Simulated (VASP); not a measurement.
# HfGeTe (P4/nmm) in VASP: further runs, part 2 of 2

VASP 6.6.1. The steps go on from the part before.

## Step 4: Single point, PBEsol (biaxial strain in the a-b plane: +3.0 %)

Contents of INCAR:

```
PREC = Accurate
ENCUT = 520
EDIFF = 1E-7
ISMEAR = 0
SIGMA = 0.1
LREAL = False
LASPH = True
NELM = 100
ALGO = Normal
ISIF = 2
LWAVE = False
LCHARG = False
GGA = PS
NBANDS = 39
```

Contents of KPOINTS:

```
Automatic mesh
0
Gamma
  10 10 4
```

Contents of POSCAR:

```
HfGeTe
1.0
    3.9531284275      0.0000000000      0.0000000000
    0.0000000000      3.9531284275      0.0000000000
    0.0000000000      0.0000000000      8.2919707909
Hf Ge Te
2 2 2
Direct
    0.0000000000      0.5000000000      0.2482525271
    0.5000000000      0.0000000000      0.7517474729
    0.0000000000      0.0000000000      0.0000000000
    0.5000000000      0.5000000000      0.0000000000
    0.0000000000      0.5000000000      0.6207414316
    0.5000000000      0.0000000000      0.3792585684
```

Potentials or basis: VASP PAW PBE potentials, release 64 (Hf_pv, Ge_d, Te).

Command:

```console
$ cat potpaw_PBE.64/Hf_pv/POTCAR potpaw_PBE.64/Ge_d/POTCAR potpaw_PBE.64/Te/POTCAR > POTCAR
$ mpirun -np 1 vasp_std > vasp.out
```

OUTCAR:

```text
PREC = Accurate
   ENCUT = 520
   EDIFF = 1E-7
   ISMEAR = 0
   LREAL = False
   LASPH = True
   NELM = 100
   ISIF = 2
   GGA = PS

 ion  position               nearest neighbor table
   1  0.000  0.500  0.248-   3 2.85   4 2.85   3 2.85   4 2.85   6 3.00   6 3.00   6 3.00   6 3.00
                             5 3.09
   2  0.500  0.000  0.752-   3 2.85   4 2.85   4 2.85   3 2.85   5 3.00   5 3.00   5 3.00   5 3.00
                             6 3.09
   3  0.000  0.000  0.000-   4 2.80   4 2.80   4 2.80   4 2.80   2 2.85   2 2.85   1 2.85   1 2.85

   4  0.500  0.500  0.000-   3 2.80   3 2.80   3 2.80   3 2.80   2 2.85   1 2.85   1 2.85   2 2.85

   5  0.000  0.500  0.621-   2 3.00   2 3.00   2 3.00   2 3.00   1 3.09   6 3.44   6 3.44   6 3.44
                             6 3.44
   6  0.500  0.000  0.379-   1 3.00   1 3.00   1 3.00   1 3.00   2 3.09   5 3.44   5 3.44   5 3.44
                             5 3.44

  LATTYP: Found a simple tetragonal cell.
 ALAT       =     3.9531284275
 C/A-ratio  =     2.0975718201

  Lattice vectors:

 A1 = (   3.9531284275,   0.0000000000,   0.0000000000)
 A2 = (   0.0000000000,   3.9531284275,   0.0000000000)
 A3 = (   0.0000000000,   0.0000000000,   8.2919707909)

Analysis of symmetry for initial positions (statically):
=====================================================================
 Subroutine PRICEL returns:
 Original cell was already a primitive cell.

 Routine SETGRP: Setting up the symmetry group for a
 simple tetragonal supercell.

 Subroutine GETGRP returns: Found 16 space group operations
 (whereof  8 operations were pure point group operations)
 out of a pool of 16 trial point group operations.

The static configuration has the point symmetry D_2d.
 The point group associated with its full space group is D_4h.

Analysis of symmetry for dynamics (positions and initial velocities):
=====================================================================
 Subroutine PRICEL returns:
 Original cell was already a primitive cell.
[... 140 lines left out ...]
  Thomas-Fermi vector in A             =   2.399716
   LORBIT       =      0    0 simple, 1 ext, 2 COOP (PROOUT), +10 PAW based schemes
   GGA     = PS    functional components
   LHFCALC =     F    Hartree Fock is set to
   AEXX    =    0.0000 exact exchange contribution
   IVDW    =     0    specifies the selected vdW correction
   LEPSILON=     F    determine dielectric tensor
   LRPA    =     F    only Hartree local field effects (RPA)
 non-spin polarized calculation
 Gauss-broadening in eV      SIGMA  =   0.10
  energy-cutoff  :      520.00
  volume of cell :      129.58
 maximum number of plane-waves:      3519
 NGX is ok and might be reduce to    30
   NGX = 15   NGY = 15   NGZ = 31

 number of electron      60.0000034 magnetization

 Free energy of the ion-electron system (eV)
  ---------------------------------------------------
  ext. energy  EPLUGINS =         0.00000000
  ---------------------------------------------------
  free energy    TOTEN  =       -42.26807418 eV

  energy without entropy =      -42.26007064  energy(sigma->0) =      -42.26407241

 E-fermi :   7.5097     XC(G=0): -11.2054

 val. band max:        7.4920368120   @ k =   0.3000   0.1000   0.5000
 cond. band min:       7.5344221423   @ k =   0.3000   0.1000   0.0000
 fundamental gap:      0.0423853303
 Fermi energy:         7.5096738968

 k-point     1 :       0.0000    0.0000    0.0000
  band No.  band energies     occupation
      1     -23.9008      2.00000
      2     -23.9008      2.00000
      3     -23.9000      2.00000
      4     -23.9000      2.00000
      5     -23.8182      2.00000
      6     -23.8055      2.00000
[... 997 lines left out ...]
     38      10.7914      0.00000
     39      11.4740      0.00000

 [... further k-points ...]

------------------------ aborting loop because EDIFF is reached ----------------------------------------

  FORCE on cell =-STRESS in cart. coord.  units (eV):
  Direction    XX          YY          ZZ          XY          YZ          ZX
  --------------------------------------------------------------------------------------
  -------------------------------------------------------------------------------------
  Total       -4.5811325     -4.5811325     -0.5489135      0.0000000      0.0000000     -0.0000000
  in kB      -56.6426839    -56.6426839     -6.7869541      0.0000000      0.0000000     -0.0000000
  external PRESSURE =     -40.0241073 kB  Pullay stress =       0.0000000 kB

 VOLUME and BASIS-vectors are now :
 -----------------------------------------------------------------------------
  energy-cutoff  :      520.00
  volume of cell :      129.58
      direct lattice vectors                 reciprocal lattice vectors
     3.953128427  0.000000000  0.000000000     0.252964208  0.000000000  0.000000000
     0.000000000  3.953128427  0.000000000     0.000000000  0.252964208  0.000000000
     0.000000000  0.000000000  8.291970791     0.000000000  0.000000000  0.120598592

 POSITION                                       TOTAL-FORCE (eV/Angst)
 -----------------------------------------------------------------------------------
      0.00000      1.97656      2.05850         0.000000     -0.000000      0.044372
      1.97656      0.00000      6.23347         0.000000     -0.000000     -0.044372
      0.00000      0.00000      0.00000         0.000000     -0.000000     -0.000000
      1.97656      1.97656      0.00000        -0.000000      0.000000     -0.000000
      0.00000      1.97656      5.14717         0.000000      0.000000      0.048723
      1.97656      0.00000      3.14480         0.000000      0.000000     -0.048723
 -----------------------------------------------------------------------------------
    total drift:                                0.000000      0.000000     -0.000000

  FREE ENERGIE OF THE ION-ELECTRON SYSTEM (eV)
  ---------------------------------------------------
  free  energy   TOTEN  =       -42.2680741798 eV

  energy  without entropy=      -42.2600706396  energy(sigma->0) =      -42.26407241
```

OSZICAR:

```text
N       E                     dE             d eps       ncg     rms          rms(c)
DAV:   1     0.538533252168E+03    0.53853E+03   -0.28489E+04  6018   0.283E+03
DAV:   2     0.463752724963E+02   -0.49216E+03   -0.47274E+03  4961   0.795E+02
DAV:   3    -0.390602819159E+02   -0.85436E+02   -0.83004E+02  5670   0.170E+02
DAV:   4    -0.441022780245E+02   -0.50420E+01   -0.49947E+01  6300   0.447E+01
DAV:   5    -0.442406383095E+02   -0.13836E+00   -0.13822E+00  6422   0.839E+00    0.546E+01
DAV:   6    -0.423766062747E+02    0.18640E+01   -0.49317E+00  7034   0.858E+00    0.345E+01
DAV:   7    -0.423273990766E+02    0.49207E-01   -0.15855E+00  6356   0.689E+00    0.530E+00
DAV:   8    -0.422720219689E+02    0.55377E-01   -0.41255E-01  6240   0.258E+00    0.135E+00
DAV:   9    -0.422696550142E+02    0.23670E-02   -0.53940E-02  6428   0.164E+00    0.447E-01
DAV:  10    -0.422680532534E+02    0.16018E-02   -0.65911E-03  6808   0.366E-01    0.150E-01
DAV:  11    -0.422680941081E+02   -0.40855E-04   -0.86061E-04  6056   0.156E-01    0.146E-01
DAV:  12    -0.422680739570E+02    0.20151E-04   -0.81270E-05  6178   0.493E-02    0.340E-02
DAV:  13    -0.422680750465E+02   -0.10894E-05   -0.13256E-05  6637   0.155E-02    0.663E-03
DAV:  14    -0.422680740363E+02    0.10102E-05   -0.40890E-06  5894   0.922E-03    0.523E-03
DAV:  15    -0.422680741551E+02   -0.11883E-06   -0.33767E-07  5043   0.306E-03    0.347E-03
DAV:  16    -0.422680741798E+02   -0.24717E-07   -0.15172E-08  3577   0.105E-03
   1 F= -.42268074E+02 E0= -.42264072E+02  d E =-.800354E-02
```

stdout:

```text
POSCAR found type information on POSCAR HfGeTe
 POSCAR found :  3 types and       6 ions
 scaLAPACK will be used
 -----------------------------------------------------------------------------
|                                                                             |
|                                                                             |
|     You enforced a specific xc type in the INCAR file but a different       |
|     I HOPE YOU KNOW WHAT YOU ARE DOING!                                     |
|                                                                             |
 -----------------------------------------------------------------------------

 LDA part: xc-table for (Slater+PW92), standard interpolation
 POSCAR, INCAR and KPOINTS ok, starting setup
 FFT: planning ... GRIDC
 FFT: planning ... GRID_SOFT
 FFT: planning ... GRID
 WAVECAR not read
 entering main loop
```

Run time: 3.2 min. Hardware: 1 thread of Intel Xeon 6975P-C (Granite Rapids), shared host; peak memory 0.41 GiB.

What came out:

```
Free energy            : -42.2681 eV
Pressure               : -4.0 GPa
Largest force          : 0.049 eV/Å
Band gap on the k mesh : zero (bands 30 and 31 overlap by 0.30 eV)
```

Forces in eV/Å, atoms in the order of the input:
```
Hf   0.000  0.000  0.044
Hf   0.000  0.000 -0.044
Ge   0.000  0.000  0.000
Ge   0.000  0.000  0.000
Te   0.000  0.000  0.049
Te   0.000  0.000 -0.049
```

Levels at points of the mesh, in eV from the Fermi level:
| k point | band 26 | band 27 | band 28 | band 29 | band 30 | band 31 | band 32 | band 33 | band 34 | band 35 |
| --- | --- | --- | --- | --- | --- | --- | --- | --- | --- | --- |
| (0.00, 0.00, 0.00) | -2.63 | -2.06 | -0.97 | -0.97 | -0.39 | -0.05 | 0.45 | 1.20 | 1.36 | 1.40 |
| (0.50, 0.00, 0.00) | -2.51 | -1.49 | -1.49 | -0.78 | -0.78 | 0.36 | 0.36 | 1.66 | 1.66 | 2.45 |
| (0.50, 0.50, 0.00) | -3.85 | -3.32 | -3.32 | -1.88 | -1.88 | 1.89 | 1.89 | 2.59 | 2.59 | 3.20 |
| (0.00, 0.00, 0.50) | -2.44 | -2.24 | -2.05 | -0.91 | -0.91 | 0.47 | 0.71 | 1.27 | 1.27 | 1.66 |
| (0.50, 0.00, 0.50) | -2.96 | -1.17 | -1.17 | -0.40 | -0.40 | 0.83 | 0.83 | 1.65 | 1.65 | 2.30 |
| (0.50, 0.50, 0.50) | -3.17 | -2.76 | -2.76 | -2.07 | -2.07 | 1.08 | 1.08 | 2.22 | 2.22 | 2.59 |

Caveat: the cell differs from its parent crystal (biaxial strain in the a-b plane: +3.0 %); the cell stands under tension; the PAW data sets were made with another functional, which shifts forces and pressure a little; spin-orbit coupling is left out, which moves the levels of the heavy elements.

## Step 5: Overview

```csv
cell,gap on the mesh (eV),pressure (GPa),largest force (eV/Å)
"a = 3.665, b = 3.665, c = 9.583 Å, 6 atoms, atomic positions A",none,1.8,0.02
"a = 3.953, b = 3.953, c = 8.271 Å, 6 atoms, atomic positions B",none,-3.8,0.01
"a = 3.953, b = 3.953, c = 8.292 Å, 6 atoms, atomic positions C",none,-4.0,0.05
```

Alike in all rows: task single point; level PBEsol; potentials or basis VASP PAW PBE potentials, release 64 (Hf_pv, Ge_d, Te); no spin polarisation; k mesh 10 × 10 × 4; cutoff (eV) 520; smearing gaussian 0.1 eV.

Caveats: the PAW data sets were made with another functional, which shifts forces and pressure a little; spin-orbit coupling is left out, which moves the levels of the heavy elements; the stress differs along the axes, from -6 to -0 GPa (at least some runs); the cell stands under tension (at least some runs).

Total energies depend on the potentials used, so only differences within one code and one set of settings carry meaning.

The gap in the log of VASP goes by the Fermi energy; the results here count the filled bands.